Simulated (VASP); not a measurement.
# TiPd (Pmma) in VASP: single point with r2SCAN

Aim: the single point of TiPd with r2SCAN.

Everything below comes from runs of VASP 6.6.1. Logs are shortened: lines on timing, memory, paths and dates and some standing lists are left out, and cuts for length are marked.

## (1) The cell of the first run

Symmetry: Pmma, No. 51, orthorhombic system. The conventional cell has a = 4.567 Å, b = 2.774 Å, c = 4.874 Å, α = 90.00°, β = 90.00°, γ = 90.00°. Within 3.7 Å of Ti (site symmetry mm2) lie 8 Pd at 2.72 to 2.87 Å and 6 Ti at 2.77 to 3.68 Å. Within 3.6 Å of Pd (site symmetry mm2) lie 8 Ti at 2.72 to 2.87 Å and 4 Pd at 2.77 to 2.93 Å.

## (2) Single point, r2SCAN

The input, POSCAR:

```
TiPd
1.0
    4.5667943370      0.0000000000      0.0000000000
    0.0000000000      2.7737172127      0.0000000000
    0.0000000000      0.0000000000      4.8741379246
Ti Pd
2 2
Direct
    0.2500000000      0.0000000000      0.7036765807
    0.7500000000      0.0000000000      0.2963234193
    0.2500000000      0.5000000000      0.1875310518
    0.7500000000      0.5000000000      0.8124689482
```

The input, INCAR.step1:

```
PREC     = Accurate       # precision mode
ENCUT    = 520            # plane-wave cutoff, eV
ISMEAR   = 0              # smearing method
SIGMA    = 0.1            # smearing width, eV
LREAL    = F              # projectors in reciprocal space
LASPH    = T              # aspherical terms in the spheres
NELM     = 80             # most SCF steps
NBANDS   = 30             # bands
GGA      = PE             # functional
ALGO     = Normal         # electronic algorithm
EDIFF    = 1E-4           # SCF threshold, eV
LWAVE    = T              # write WAVECAR
LCHARG   = F              # write CHGCAR
```

The input, INCAR.step2:

```
PREC     = Accurate       # precision mode
ENCUT    = 520            # plane-wave cutoff, eV
EDIFF    = 1E-7           # SCF threshold, eV
ISMEAR   = 0              # smearing method
SIGMA    = 0.1            # smearing width, eV
LREAL    = F              # projectors in reciprocal space
LASPH    = T              # aspherical terms in the spheres
NELM     = 80             # most SCF steps
ALGO     = Normal         # electronic algorithm
ISIF     = 2              # what is computed and relaxed
LWAVE    = F              # write WAVECAR
LCHARG   = F              # write CHGCAR
METAGGA  = R2SCAN         # meta-GGA
LMIXTAU  = T            
NBANDS   = 30             # bands
ISTART   = 1
```

The input, KPOINTS:

```
Automatic mesh
0
Gamma
  10 16 10
```

Potentials or basis: VASP PAW PBE potentials, release 64 (Ti_sv, Pd).

Started as:

```sh
$ cat potpaw_PBE.64/Ti_sv/POTCAR potpaw_PBE.64/Pd/POTCAR > POTCAR
$ cp INCAR.step1 INCAR
$ mpirun -np 1 vasp_std > vasp.out
$ cp INCAR.step2 INCAR
$ mpirun -np 1 vasp_std > vasp.out
```

OUTCAR:

```text
PREC = Accurate
   ENCUT = 520
   EDIFF = 1E-7
   ISMEAR = 0
   LREAL = F
   LASPH = T
   NELM = 80
   ISIF = 2
   METAGGA = R2SCAN
   ISTART = 1

 ion  position               nearest neighbor table
   1  0.250  0.000  0.704-   4 2.72   4 2.72   4 2.72   4 2.72   3 2.74   3 2.74   3 2.87   3 2.87

   2  0.750  0.000  0.296-   3 2.72   3 2.72   3 2.72   3 2.72   4 2.74   4 2.74   4 2.87   4 2.87

   3  0.250  0.500  0.188-   2 2.72   2 2.72   2 2.72   2 2.72   1 2.74   1 2.74   1 2.87   1 2.87
                             4 2.93   4 2.93
   4  0.750  0.500  0.812-   1 2.72   1 2.72   1 2.72   1 2.72   2 2.74   2 2.74   2 2.87   2 2.87
                             3 2.93   3 2.93

  LATTYP: Found a simple orthorhombic cell.
 ALAT       =     2.7737172127
 B/A-ratio  =     1.6464527516
 C/A-ratio  =     1.7572584192

  Lattice vectors:

 A1 = (   0.0000000000,  -2.7737172127,   0.0000000000)
 A2 = (   4.5667943370,   0.0000000000,   0.0000000000)
 A3 = (   0.0000000000,   0.0000000000,   4.8741379246)

Analysis of symmetry for initial positions (statically):
=====================================================================
 Subroutine PRICEL returns:
 Original cell was already a primitive cell.

 Routine SETGRP: Setting up the symmetry group for a
 simple orthorhombic supercell.

 Subroutine GETGRP returns: Found  8 space group operations
 (whereof  4 operations were pure point group operations)
 out of a pool of  8 trial point group operations.

The static configuration has the point symmetry C_2h.
 The point group associated with its full space group is D_2h.

Analysis of symmetry for dynamics (positions and initial velocities):
=====================================================================
 Subroutine PRICEL returns:
 Original cell was already a primitive cell.

 Routine SETGRP: Setting up the symmetry group for a
 simple orthorhombic supercell.

 Subroutine GETGRP returns: Found  8 space group operations
 (whereof  4 operations were pure point group operations)
 out of a pool of  8 trial point group operations.

The dynamic configuration has the point symmetry C_2h.
 The point group associated with its full space group is D_2h.

 Subroutine INISYM returns: Found  8 space group operations
 (whereof  4 operations are pure point group operations),
 and found     1 'primitive' translations

----------------------------------------------------------------------------------------

[... 91 lines left out ...]
   LNONCOLLINEAR =      F non collinear calculations
   LSORBIT =      F    spin-orbit coupling
   LASPH  =      T    aspherical Exc in radial PAW
   ENCUT  =  520.0 eV  38.22 Ry    6.18 a.u.   8.49  5.16  9.06*2*pi/ulx,y,z
   NELM   =     80;   NELMIN=  2; NELMDL=  0     # of ELM steps
   EDIFF  = 0.1E-06   stopping-criterion for ELM
   LREAL  =      F    real-space projection
   EDIFFG = 0.1E-05   stopping-criterion for IOM
   NSW    =      0    number of steps for IOM
   IBRION =     -1    ionic relax: 0-MD 1-quasi-New 2-CG
   NFREE  =      0    steps in history (QN), initial steepest desc. (CG)
   ISIF   =      2    stress and relaxation
   ISYM   =      2    0-nonsym 1-usesym 2-fastsym
   POTIM  = 0.5000    time-step for ionic-motion
   TEBEG  =    0.0;   TEEND  =   0.0 temperature during run
   PSTRESS=    0.0 pullay stress
   NELECT =      44.0000    total number of electrons
   NUPDOWN=      -1.0000    fix difference up-down
   EMIN   =  10.00;   EMAX   =-10.00  energy-range for DOS
   EFERMI =   0.00;   METHOD = LEGACY
   ISMEAR =     0;   SIGMA  =   0.10  broadening in eV -4-tet -1-fermi 0-gaus
   EFERMI_NEDOS =   21; number of points for ismear=-14 and -15
   IALGO  =     38    algorithm
   IMIX   =      4    mixing-type and parameters
     AMIX     =   0.40;   BMIX     =  1.00
     AMIX_MAG =   1.60;   BMIX_MAG =  1.00
  volume/ion in A,a.u.               =      15.44       104.16
  Fermi-wavevector in a.u.,A,eV,Ry     =   1.462296  2.763338 29.093461  2.138309
  Thomas-Fermi vector in A             =   2.578526
   LORBIT       =      0    0 simple, 1 ext, 2 COOP (PROOUT), +10 PAW based schemes
   METAGGA = R2SCAN    functional components
   LHFCALC =     F    Hartree Fock is set to
   AEXX    =    0.0000 exact exchange contribution
   IVDW    =     0    specifies the selected vdW correction
   LEPSILON=     F    determine dielectric tensor
   LRPA    =     F    only Hartree local field effects (RPA)
 non-spin polarized calculation
 Gauss-broadening in eV      SIGMA  =   0.10
  energy-cutoff  :      520.00
  volume of cell :       61.74
 maximum number of plane-waves:      1694
 NGX is ok and might be reduce to    36
   NGX = 17   NGY = 11   NGZ = 19

 number of electron      44.0000003 magnetization

 Free energy of the ion-electron system (eV)
  ---------------------------------------------------
  ext. energy  EPLUGINS =         0.00000000
  ---------------------------------------------------
  free energy    TOTEN  =       -74.03173386 eV

  energy without entropy =      -74.01062132  energy(sigma->0) =      -74.02117759

 E-fermi :  10.0014     XC(G=0): -13.5464

 val. band max:        9.9998504962   @ k =   0.1000   0.0625   0.4000
 cond. band min:      10.0022355377   @ k =   0.0000   0.1250   0.1000
 fundamental gap:      0.0023850415
 Fermi energy:        10.0013756518

 k-point     1 :       0.0000    0.0000    0.0000
  band No.  band energies     occupation
      1     -49.6274      2.00000
      2     -49.5993      2.00000
      3     -24.9472      2.00000
      4     -24.9222      2.00000
      5     -24.8108      2.00000
      6     -24.8061      2.00000
[... 781 lines left out ...]
     29      12.1374      0.00000
     30      12.1374      0.00000

 [... further k-points ...]
[... 5 lines left out ...]
  --------------------------------------------------------------------------------------
  -------------------------------------------------------------------------------------
  Total        0.2365652      0.2552430      0.1986210      0.0000000      0.0000000      0.0000000
  in kB        6.1388931      6.6235820      5.1542348      0.0000000      0.0000000      0.0000000
  external PRESSURE =       5.9722366 kB  Pullay stress =       0.0000000 kB

 VOLUME and BASIS-vectors are now :
 -----------------------------------------------------------------------------
  energy-cutoff  :      520.00
  volume of cell :       61.74
      direct lattice vectors                 reciprocal lattice vectors
     4.566794337  0.000000000  0.000000000     0.218971980  0.000000000  0.000000000
     0.000000000  2.773717213  0.000000000     0.000000000  0.360527020  0.000000000
     0.000000000  0.000000000  4.874137925     0.000000000  0.000000000  0.205164486

 POSITION                                       TOTAL-FORCE (eV/Angst)
 -----------------------------------------------------------------------------------
      1.14170      0.00000      3.42982        -0.000000      0.000000     -0.013348
      3.42510      0.00000      1.44432        -0.000000      0.000000      0.013348
      1.14170      1.38686      0.91405         0.000000     -0.000000      0.007137
      3.42510      1.38686      3.96009        -0.000000      0.000000     -0.007137
 -----------------------------------------------------------------------------------
    total drift:                                0.000000     -0.000000      0.000000

  FREE ENERGIE OF THE ION-ELECTRON SYSTEM (eV)
  ---------------------------------------------------
  free  energy   TOTEN  =       -74.0317338632 eV

  energy  without entropy=      -74.0106213197  energy(sigma->0) =      -74.02117759
```

OUTCAR.step1:

```text
PREC = Accurate
   ENCUT = 520
   ISMEAR = 0
   LREAL = F
[... 1029 lines left out ...]
      1.14170      0.00000      3.42982        -0.000000     -0.000000     -0.105545
      3.42510      0.00000      1.44432         0.000000     -0.000000      0.105545
      1.14170      1.38686      0.91405         0.000000      0.000000      0.050643
      3.42510      1.38686      3.96009         0.000000     -0.000000     -0.050643
 -----------------------------------------------------------------------------------
    total drift:                                0.000000     -0.000000      0.000000

  FREE ENERGIE OF THE ION-ELECTRON SYSTEM (eV)
  ---------------------------------------------------
  free  energy   TOTEN  =       -28.2608196906 eV

  energy  without entropy=      -28.2380782363  energy(sigma->0) =      -28.24944896
```

Wall time 12 min (1 thread of Intel Xeon 6975P-C (Granite Rapids), shared host); peak memory 0.59 GiB.

Results:

* Free energy: -74.0317 eV
* Pressure: 0.6 GPa
* Largest force: 0.013 eV/Å
* Band gap on the k mesh: zero (bands 22 and 23 overlap by 1.70 eV)

Forces on the atoms (eV/Å):
```
Ti   0.000  0.000 -0.013
Ti   0.000  0.000  0.013
Pd   0.000  0.000  0.007
Pd   0.000  0.000 -0.007
```

Caveat: the PAW data sets were made with another functional, which shifts forces and pressure a little.
